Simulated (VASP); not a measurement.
## VASP 6.6.1 run: LuN

INCAR

```
ISIF = 2
PREC = Accurate
NSW = 0
LWAVE = .FALSE.
NELM = 95
ISMEAR = -1
LASPH = .TRUE.
EDIFF = 1E-6
IBRION = -1
ENCUT = 520
METAGGA = MS2
SIGMA = 0.02
NBANDS = 14
LCHARG = .FALSE.
LREAL = .FALSE.
```

KPOINTS

```
KPOINTS created by Atomic Simulation Environment
0
Gamma
10 10 10
0 0 0
```

POSCAR

```
Lu N
 1.0000000000000000
    -0.0626576031250000    2.3689074902749998    2.3689074902756611
     2.3689074902749998   -0.0626576031250000    2.3689074902756611
     2.3062498870999999    2.3062498870999999   -0.0000000000486776
 Lu  N
   1   1
Cartesian
  0.0000000000000000  0.0000000000000000  0.0000000000000000
  2.3062498871249995  2.3062498871249995  2.3689074902513219
```

The recommended PBE PAW datasets give the neutral cell 14 valence electrons.

Command

```
mpirun -np 1 vasp_std
```

OSZICAR

```
N       E                     dE             d eps       ncg     rms          rms(c)
DAV:   1     0.497344254701E+02    0.49734E+02   -0.66312E+03  6750   0.119E+03
DAV:   2    -0.991011471169E+01   -0.59645E+02   -0.55267E+02  7834   0.433E+02
DAV:   3    -0.127833885220E+02   -0.28733E+01   -0.28503E+01  6862   0.850E+01
DAV:   4    -0.128029055079E+02   -0.19517E-01   -0.19495E-01  7140   0.399E+00
DAV:   5    -0.128030738667E+02   -0.16836E-03   -0.16835E-03  6372   0.294E-01    0.304E+01
DAV:   6    -0.210605008878E+01    0.10697E+02   -0.14717E+01  7762   0.531E+01    0.236E+01
DAV:   7    -0.240151398758E+01   -0.29546E+00   -0.12465E+00  7266   0.144E+01    0.150E+01
DAV:   8    -0.239780305181E+01    0.37109E-02   -0.14386E-01  5718   0.126E+01    0.294E+00
DAV:   9    -0.239595210647E+01    0.18509E-02   -0.56117E-03  6658   0.239E+00    0.843E-01
DAV:  10    -0.239677874124E+01   -0.82663E-03   -0.11406E-03  7638   0.387E-01    0.134E-01
DAV:  11    -0.239680559280E+01   -0.26852E-04   -0.83016E-05  7418   0.772E-02    0.285E-02
DAV:  12    -0.239681333780E+01   -0.77450E-05   -0.18319E-05  7452   0.478E-02    0.736E-03
DAV:  13    -0.239681352807E+01   -0.19027E-06   -0.15660E-06  3838   0.128E-02
   1 F= -.23968135E+01 E0= -.23968014E+01  d E =-.241937E-04
```

From OUTCAR

```
k-points           NKPTS =    171   k-points in BZ     NKDIM =    171   number of bands    NBANDS=     14

   NELECT =      14.0000    total number of electrons

   dimension x,y,z NGX =    28 NGY =   28 NGZ =   24
   dimension x,y,z NGXF=    56 NGYF=   56 NGZF=   48

  energy-cutoff  :      520.00
  volume of cell :       26.57
      direct lattice vectors                 reciprocal lattice vectors
    -0.062657603  2.368907490  2.368907490    -0.205628877  0.205628877  0.211067761
     2.368907490 -0.062657603  2.368907490     0.205628877 -0.205628877  0.211067761
     2.306249887  2.306249887 -0.000000000     0.216802179  0.216802179 -0.211067761

 k-points in reciprocal lattice and weights: KPOINTS created by Atomic Simulation Env
   0.00000000  0.00000000  0.00000000       0.001
   0.10000000  0.00000000 -0.00000000       0.004
   0.20000000  0.00000000 -0.00000000       0.004
   0.30000000  0.00000000  0.00000000       0.004
   0.40000000  0.00000000 -0.00000000       0.004
   0.50000000  0.00000000  0.00000000       0.002
   0.10000000  0.10000000 -0.00000000       0.002
   0.20000000  0.10000000 -0.00000000       0.004
   ...

 E-fermi :   3.9103

 k-point     1 :       0.0000    0.0000    0.0000
  band No.  band energies     occupation
      1     -20.6812      2.00000
      2     -20.6807      2.00000
      3     -20.6769      2.00000
      4     -11.0140      2.00000
      5       3.5986      2.00000
      6       3.7100      1.99991
      7       3.8597      1.85206
      8       7.0061      0.00000
      9       7.0564      0.00000
     10       7.7775      0.00000
     11       7.9937      0.00000
     12       9.9522      0.00000
     13       9.9596      0.00000
     14      16.0428      0.00000

 k-point     2 :       0.1000    0.0000   -0.0000
  band No.  band energies     occupation
      1     -20.7803      2.00000
      2     -20.6882      2.00000
      3     -20.6840      2.00000
      4     -10.8187      2.00000
      5       2.8023      2.00000
      6       3.2960      2.00000
      7       3.5129      2.00000
      8       7.2289      0.00000
      9       7.4839      0.00000
     10       8.0500      0.00000
     11       8.5312      0.00000
     12      10.4984      0.00000
     13      10.5063      0.00000
     14      16.7069      0.00000

 k-point     3 :       0.2000    0.0000   -0.0000
  band No.  band energies     occupation
      1     -21.0334      2.00000
      2     -20.7078      2.00000
      3     -20.6958      2.00000
      4     -10.3045      2.00000
      5       1.3173      2.00000
      6       2.5240      2.00000
      7       2.7959      2.00000
      8       7.6442      0.00000
      9       8.1857      0.00000
     10       8.7756      0.00000
     11       9.9326      0.00000
     12      11.8367      0.00000
     13      11.8624      0.00000
     14      18.3123      0.00000

 k-point     4 :       0.3000    0.0000    0.0000
  band No.  band energies     occupation
      1     -21.3236      2.00000
      2     -20.7318      2.00000
      3     -20.7103      2.00000
      4      -9.6493      2.00000
      5      -0.0689      2.00000
      6       1.8033      2.00000
      7       2.1160      2.00000
      8       8.2894      0.00000
      9       9.1856      0.00000
     10       9.8060      0.00000
     11      11.2608      0.00000
     12      13.4733      0.00000
     13      13.5293      0.00000
     14      19.0278      0.00000

 ...

  Total       -0.6765048     -0.6765048     -0.7642819      1.3370280     -0.0000000     -0.0000000
  in kB      -40.7953906    -40.7953906    -46.0886280     80.6270429     -0.0000000     -0.0000000
  external PRESSURE =     -42.5598030 kB  Pullay stress =       0.0000000 kB

 POSITION                                       TOTAL-FORCE (eV/Angst)
 -----------------------------------------------------------------------------------
      0.00000      0.00000      0.00000         0.000000     -0.000000     -0.000000
      2.30625      2.30625      2.36891        -0.000000      0.000000      0.000000
 -----------------------------------------------------------------------------------
    total drift:                                0.000000      0.000000      0.000000

  FREE ENERGIE OF THE ION-ELECTRON SYSTEM (eV)
  ---------------------------------------------------
  free  energy   TOTEN  =        -2.3968135281 eV

  energy  without entropy=       -2.3967893344  energy(sigma->0) =       -2.39680143
```

It converged. Results: gap between bands v and c on the k mesh 0.11 eV; least direct gap on the k mesh 0.65 eV; pressure -4.3 GPa. Band v is the last that the valence electrons fill when counted band by band, and c is the next.

On sound settings PBE gives a gap of 0.05 eV on its mesh and a pressure of 1.8 GPa for the intended cell.

The run took about 3.1 min on one core of a shared host (Intel Xeon Platinum 8488C) and held 0.21 GiB at most.
